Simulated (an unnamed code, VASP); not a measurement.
# Cross-check of ZrO2 between VASP and the unnamed code, part 2 of 2

One calculation is typed for both programs; each brings its own data sets. How far apart do they land? The cell is taken from a series of runs on this material, whose earlier steps may have relaxed, scaled, displaced or heated it; both programs get it as it stands.

VASP 6.6.1 and the unnamed code.

So far: The starting structure; the unnamed code: relaxation of cell and atoms, PBEsol.

## Step 3: VASP: relaxation of cell and atoms, PBEsol

Level of this step: PBEsol; plane waves and PAW (Zr_sv, O) (VASP).

The same cell, functional and mesh now go to VASP, with its own data sets.

Lines of VASP's logs that name or quote its potential files are left out.

File INCAR:

```
SYSTEM = ZrO2
PREC = Accurate
ENCUT = 600
EDIFF = 1E-07
NELM = 120
ISMEAR = 0
SIGMA = 0.01
LREAL = .FALSE.
ALGO = Normal
GGA = PS
NBANDS = 30
LASPH = .TRUE.
LORBIT = 11
LWAVE = .FALSE.
LCHARG = .FALSE.
ISIF = 3
IBRION = 2
NSW = 80
EDIFFG = -0.005
GGA_COMPAT = .FALSE.
NELMIN = 4
EFERMI = MIDGAP
KPAR = 2
```

File POSCAR:

```
ZrO2
1.0
    4.8510320000      0.0000000000      0.0000000000
    0.0000000000      4.8510320000      0.0000000000
    0.0000000000      0.0000000000      3.2406410000
Zr O
2 4
Direct
    0.0000000000      0.0000000000      0.0000000000
    0.5000000000      0.5000000000      0.4999998457
    0.6943221566      0.3056780495      0.0000000000
    0.1943221566      0.1943221566      0.4999998457
    0.8056780495      0.8056780495      0.4999998457
    0.3056780495      0.6943221566      0.0000000000
```

File KPOINTS:

```
Automatic mesh
0
Gamma
4 4 6
0 0 0
```

PAW data sets: Zr_sv and O (PBE family, release 64).

Command:

```bash
> mpirun -np 2 vasp_std
```

Numbers of over 12 decimals in the logs are rounded to 6 here.

The log of the run:

```text
[banner, memory and clock lines left out]
running    2 mpi-ranks, on    1 nodes
 distrk:  each k-point on    1 cores,    2 groups
 distr:  one band on    1 cores,    1 groups

 POSCAR found type information on POSCAR ZrO
 POSCAR found :  2 types and       6 ions
|                                                                             |
|               ----> ADVICE to this user running VASP <----                  |
|                                                                             |
|     You enforced a specific xc type in the INCAR file but a different       |
|     [... a line on the potential file left out ...]
|     I HOPE YOU KNOW WHAT YOU ARE DOING!                                     |
|                                                                             |

 LDA part: xc-table for (Slater+PW92), standard interpolation
 POSCAR, INCAR and KPOINTS ok, starting setup
 FFT: planning ... GRIDC
 FFT: planning ... GRID_SOFT
 FFT: planning ... GRID
 WAVECAR not read
 entering main loop
       N       E                     dE             d eps       ncg     rms          rms(c)
DAV:   1     0.485156196465E+03    0.48516E+03   -0.29612E+04  1440   0.180E+03
DAV:   2    -0.368089416936E+02   -0.52197E+03   -0.50343E+03  1890   0.450E+02
DAV:   3    -0.688650497310E+02   -0.32056E+02   -0.31899E+02  2092   0.110E+02
DAV:   4    -0.706664954709E+02   -0.18014E+01   -0.17998E+01  2110   0.202E+01
DAV:   5    -0.707152744201E+02   -0.48779E-01   -0.48777E-01  1824   0.279E+00    0.383E+01
DAV:   6    -0.597969165364E+02    0.10918E+02   -0.57138E+01  1760   0.482E+01    0.166E+01
DAV:   7    -0.597426664916E+02    0.54250E-01   -0.38084E+00  2030   0.111E+01    0.982E+00
DAV:   8    -0.596884895697E+02    0.54177E-01   -0.45559E-01  1568   0.493E+00    0.901E-01
DAV:   9    -0.596830896524E+02    0.53999E-02   -0.86349E-02  1812   0.162E+00    0.595E-01
DAV:  10    -0.596838540849E+02   -0.76443E-03   -0.19012E-02  1618   0.111E+00    0.338E-01
DAV:  11    -0.596835536363E+02    0.30045E-03   -0.31841E-03  1602   0.438E-01    0.982E-02
DAV:  12    -0.596835258420E+02    0.27794E-04   -0.21859E-04  1774   0.104E-01    0.203E-02
DAV:  13    -0.596835275702E+02   -0.17282E-05   -0.19278E-05  1918   0.302E-02    0.653E-03
DAV:  14    -0.596835277159E+02   -0.14566E-06   -0.74353E-07  1542   0.490E-03    0.141E-03
DAV:  15    -0.596835277372E+02   -0.21365E-07   -0.73116E-08   912   0.227E-03
   1 F= -.59683528E+02 E0= -.59683528E+02  d E =-.596835E+02
 curvature:   0.00 expect dE= 0.000E+00 dE for cont linesearch  0.000E+00
 trial: gam= 0.00000 g(F)=  0.658E-05 g(S)=  0.357E-03 ort = 0.000E+00 (trialstep = 0.100E+01)
 search vector abs. value=  0.364E-03
 bond charge predicted
       N       E                     dE             d eps       ncg     rms          rms(c)
DAV:   1    -0.596855343708E+02   -0.20067E-02   -0.80509E-02  1458   0.231E+00    0.577E-01
DAV:   2    -0.596838818810E+02    0.16525E-02   -0.84151E-03  1720   0.571E-01    0.243E-01
DAV:   3    -0.596834023243E+02    0.47956E-03   -0.12317E-03  1890   0.277E-01    0.504E-02
DAV:   4    -0.596833912176E+02    0.11107E-04   -0.45659E-04  2178   0.102E-01    0.418E-02
DAV:   5    -0.596834027476E+02   -0.11530E-04   -0.16312E-05  1854   0.232E-02    0.245E-02
DAV:   6    -0.596834102136E+02   -0.74661E-05   -0.35679E-05  2314   0.272E-02    0.318E-03
DAV:   7    -0.596834102018E+02    0.11828E-07   -0.15472E-06  1650   0.727E-03    0.174E-03
DAV:   8    -0.596834098854E+02    0.31638E-06   -0.77742E-08   774   0.226E-03    0.380E-04
DAV:   9    -0.596834098329E+02    0.52567E-07   -0.28315E-08   762   0.113E-03
   2 F= -.59683410E+02 E0= -.59683410E+02  d E =0.117904E-03
 trial-energy change:    0.000118  1 .order    0.000115   -0.000364    0.000594
 step:   0.3756(harm=  0.3800)  dis= 0.00007  next Energy=   -59.683596 (dE=-0.682E-04)
 bond charge predicted
       N       E                     dE             d eps       ncg     rms          rms(c)
DAV:   1    -0.596844222341E+02   -0.10123E-02   -0.31419E-02  1446   0.145E+00    0.361E-01
DAV:   2    -0.596837704342E+02    0.65180E-03   -0.32822E-03  1690   0.357E-01    0.151E-01
DAV:   3    -0.596835801873E+02    0.19025E-03   -0.48175E-04  1916   0.173E-01    0.313E-02
DAV:   4    -0.596835780435E+02    0.21438E-05   -0.17281E-04  2166   0.629E-02    0.260E-02
DAV:   5    -0.596835856121E+02   -0.75686E-05   -0.63402E-06  1884   0.145E-02    0.152E-02
DAV:   6    -0.596835947047E+02   -0.90926E-05   -0.13769E-05  2298   0.167E-02    0.200E-03
DAV:   7    -0.596835947470E+02   -0.42359E-07   -0.59588E-07  1506   0.450E-03
   3 F= -.59683595E+02 E0= -.59683595E+02  d E =-.670098E-04
 curvature:  -0.19 expect dE=-0.235E-06 dE for cont linesearch -0.290E-09
 trial: gam= 0.00544 g(F)=  0.104E-06 g(S)=  0.113E-05 ort =-0.745E-06 (trialstep = 0.875E+00)
 search vector abs. value=  0.124E-05
 reached required accuracy - stopping structural energy minimisation
```

Hardware: 2 MPI ranks of Intel Xeon 6975P-C (Granite Rapids), shared host.

Parts of OUTCAR (step 3):

```text
ion  position               nearest neighbor table
   1  0.000  0.000  0.000-   3 2.10   6 2.10   5 2.10   5 2.10   4 2.10   4 2.10   2 3.79   2 3.79
                             2 3.79   2 3.79   2 3.79   2 3.79   2 3.79   2 3.79
   2  0.500  0.500  0.500-   4 2.10   5 2.10   3 2.10   6 2.10   3 2.10   6 2.10   1 3.79   1 3.79
                             1 3.79   1 3.79   1 3.79   1 3.79   1 3.79   1 3.79
   3  0.694  0.306  0.000-   1 2.10   2 2.10   2 2.10
   4  0.194  0.194  0.500-   2 2.10   1 2.10   1 2.10
   5  0.806  0.806  0.500-   2 2.10   1 2.10   1 2.10
   6  0.306  0.694  0.000-   1 2.10   2 2.10   2 2.10

  LATTYP: Found a simple tetragonal cell.
 ALAT       =     4.8510320000
 C/A-ratio  =     0.6680312560

 Subroutine GETGRP returns: Found 16 space group operations
 (whereof  8 operations were pure point group operations)

The static configuration has the point symmetry D_2h.
 The point group associated with its full space group is D_4h.

 Found     24 irreducible k-points:

   k-points           NKPTS =     24   k-points in BZ     NKDIM =     24   number of bands    NBANDS=     30

   dimension x,y,z NGX =    40 NGY =   40 NGZ =   28
   dimension x,y,z NGXF=    80 NGYF=   80 NGZF=   56

   ENCUT  =  600.0 eV  44.10 Ry    6.64 a.u.   9.69  9.69  6.47*2*pi/ulx,y,z

   NELECT =      48.0000    total number of electrons

 k-points in reciprocal lattice and weights: Automatic mesh
   0.00000000  0.00000000  0.00000000       0.010
   0.25000000  0.00000000  0.00000000       0.042
   0.50000000  0.00000000  0.00000000       0.021
   0.25000000  0.25000000  0.00000000       0.042
   0.50000000  0.25000000  0.00000000       0.042
   0.50000000  0.50000000  0.00000000       0.010
   0.00000000  0.00000000  0.16666667       0.021
   0.25000000  0.00000000  0.16666667       0.083
   0.50000000  0.00000000  0.16666667       0.042
[...]
0.50000000  0.25000000  0.50000000       0.042
   0.50000000  0.50000000  0.50000000       0.010

 average (electrostatic) potential at core
       1 -77.3668       2 -77.3668       3 -68.6339       4 -68.6339       5 -68.6339
       6 -68.6339

 E-fermi :   6.5656

 k-point     1 :       0.0000    0.0000    0.0000
  band No.  band energies     occupation
    ...
     20       3.3018      2.00000
     21       4.0274      2.00000
     22       4.2389      2.00000
     23       4.2389      2.00000
     24       4.7777      2.00000
     25       8.3675      0.00000
     26       8.5341      0.00000
     27       9.1992      0.00000
     28       9.4822      0.00000
     29       9.4822      0.00000
    ...

 k-point     2 :       0.2500    0.0000    0.0000
  band No.  band energies     occupation
    ...
     20       3.2616      2.00000
     21       3.4533      2.00000
     22       3.7732      2.00000
     23       3.9429      2.00000
     24       4.5679      2.00000
     25       8.6488      0.00000
     26       8.8506      0.00000
     27       9.5744      0.00000
     28       9.7614      0.00000
     29       9.7908      0.00000
    ...

 k-point     3 :       0.5000    0.0000    0.0000
  band No.  band energies     occupation
    ...
     20       2.1246      2.00000
     21       3.3737      2.00000
     22       3.3737      2.00000
     23       4.1164      2.00000
     24       4.1164      2.00000
     25       8.9888      0.00000
     26       8.9888      0.00000
     27      10.0929      0.00000
     28      10.0929      0.00000
     29      10.4482      0.00000
    ...

  Total       -0.0067350     -0.0067350      0.0070663      0.0000000      0.0000000      0.0000000
  in kB       -0.1413487     -0.1413487      0.1483032      0.0000000      0.0000000      0.0000000
  external PRESSURE =      -0.0447981 kB  Pullay stress =       0.0000000 kB

  energy-cutoff  :      600.00
  volume of cell :       76.34
      direct lattice vectors                 reciprocal lattice vectors
     4.852325812  0.000000000  0.000000000     0.206086738  0.000000000  0.000000000
     0.000000000  4.852325812  0.000000000    -0.000000000  0.206086738  0.000000000
     0.000000000  0.000000000  3.242302448     0.000000000  0.000000000  0.308422800

 POSITION                                       TOTAL-FORCE (eV/Angst)
 -----------------------------------------------------------------------------------
      0.00000      0.00000      0.00000        -0.000000      0.000000      0.000000
      2.42616      2.42616      1.62115        -0.000000      0.000000      0.000000
      3.36915      1.48317      0.00000        -0.000518      0.000518      0.000000
      0.94299      0.94299      1.62115        -0.000518     -0.000518      0.000000
      3.90934      3.90934      1.62115         0.000518      0.000518      0.000000
      1.48317      3.36915      0.00000         0.000518     -0.000518      0.000000
 -----------------------------------------------------------------------------------
    total drift:                               -0.002372     -0.002372      0.001874

  FREE ENERGIE OF THE ION-ELECTRON SYSTEM (eV)
  ---------------------------------------------------
  free  energy   TOTEN  =       -59.6835947470 eV

  energy  without entropy=      -59.6835947470  energy(sigma->0) =      -59.68359475

 reached required accuracy - stopping structural energy minimisation

 total charge
# of ion       s       p       d       tot
------------------------------------------
    1        2.191   6.076   1.388   9.655
    2        2.191   6.076   1.388   9.655
    3        1.558   3.509   0.000   5.066
    4        1.558   3.509   0.000   5.066
    5        1.558   3.509   0.000   5.066
    6        1.558   3.509   0.000   5.066
--------------------------------------------------
tot         10.614  26.185   2.776  39.575

[... 3 further parts left out ...]
```

CONTCAR:

```
ZrO2
   1.00000000000000
     4.8523258116442252    0.0000000000000000    0.0000000000000000
     0.0000000000000000    4.8523258116442252    0.0000000000000000
     0.0000000000000000    0.0000000000000000    3.2423024475518289
  Zr              O
     2     4
Direct
     0.0000000000000000    0.0000000000000000    0.0000000000000000
     0.5000000000000000    0.5000000000000000    0.4999998457000032
     0.6943376018355787    0.3056626042644260    0.0000000000000000
     0.1943376018355787    0.1943376018355787    0.4999998457000032
     0.8056626042644259    0.8056626042644259    0.4999998457000032
     0.3056626042644260    0.6943376018355787    0.0000000000000000
```

The run keeps the 16 symmetry operations of its start, so it cannot find a distortion of lower symmetry.

## Step 4: Comparison

Known differences besides the potentials themselves: fixed occupations in the unnamed code, narrow Gaussian smearing in VASP; the unnamed code makes its cores anew for this functional, VASP keeps those of its PBE data sets; the unnamed code adds a Pulay correction to the stress that steers its cell, VASP none. Total energies have different zeros and are not compared.

Both answers:

| quantity | unnamed code | VASP | difference |
| --- | --- | --- | --- |
| volume (Å³) | 76.26 | 76.34 | -0.10 % |
| edge a after relaxation, in the typed setting (Å) | 4.851 | 4.852 | -0.02 % |
| edge c after relaxation, in the typed setting (Å) | 3.240 | 3.242 | -0.06 % |

## Step 5: What came out

* difference in volume (relaxation of cell and atoms, PBEsol): -0.099 %

In words: The difference in volume is -0.099 % (relaxation of cell and atoms, PBEsol), within the 1.2 % picked in this series as the mark of a large difference, as far as the stopping tolerances let one tell. How closely two codes agree says nothing of how well the functional describes the real material.

[Lines on the potential files, build, host, timing and source positions are cut from VASP's logs without a mark.]

[Logs are printed without paths, hosts, clocks, repeated set-up lines and the standing remarks that a program may print on its own settings, such as how far it seeks lower states.]

[Hosts, paths, dates, database ids (printed as entryN), source tags and the programs' standing remarks are cut or masked in the printed files.]

[VASP runs that did not converge can be left out without a line of their own.]
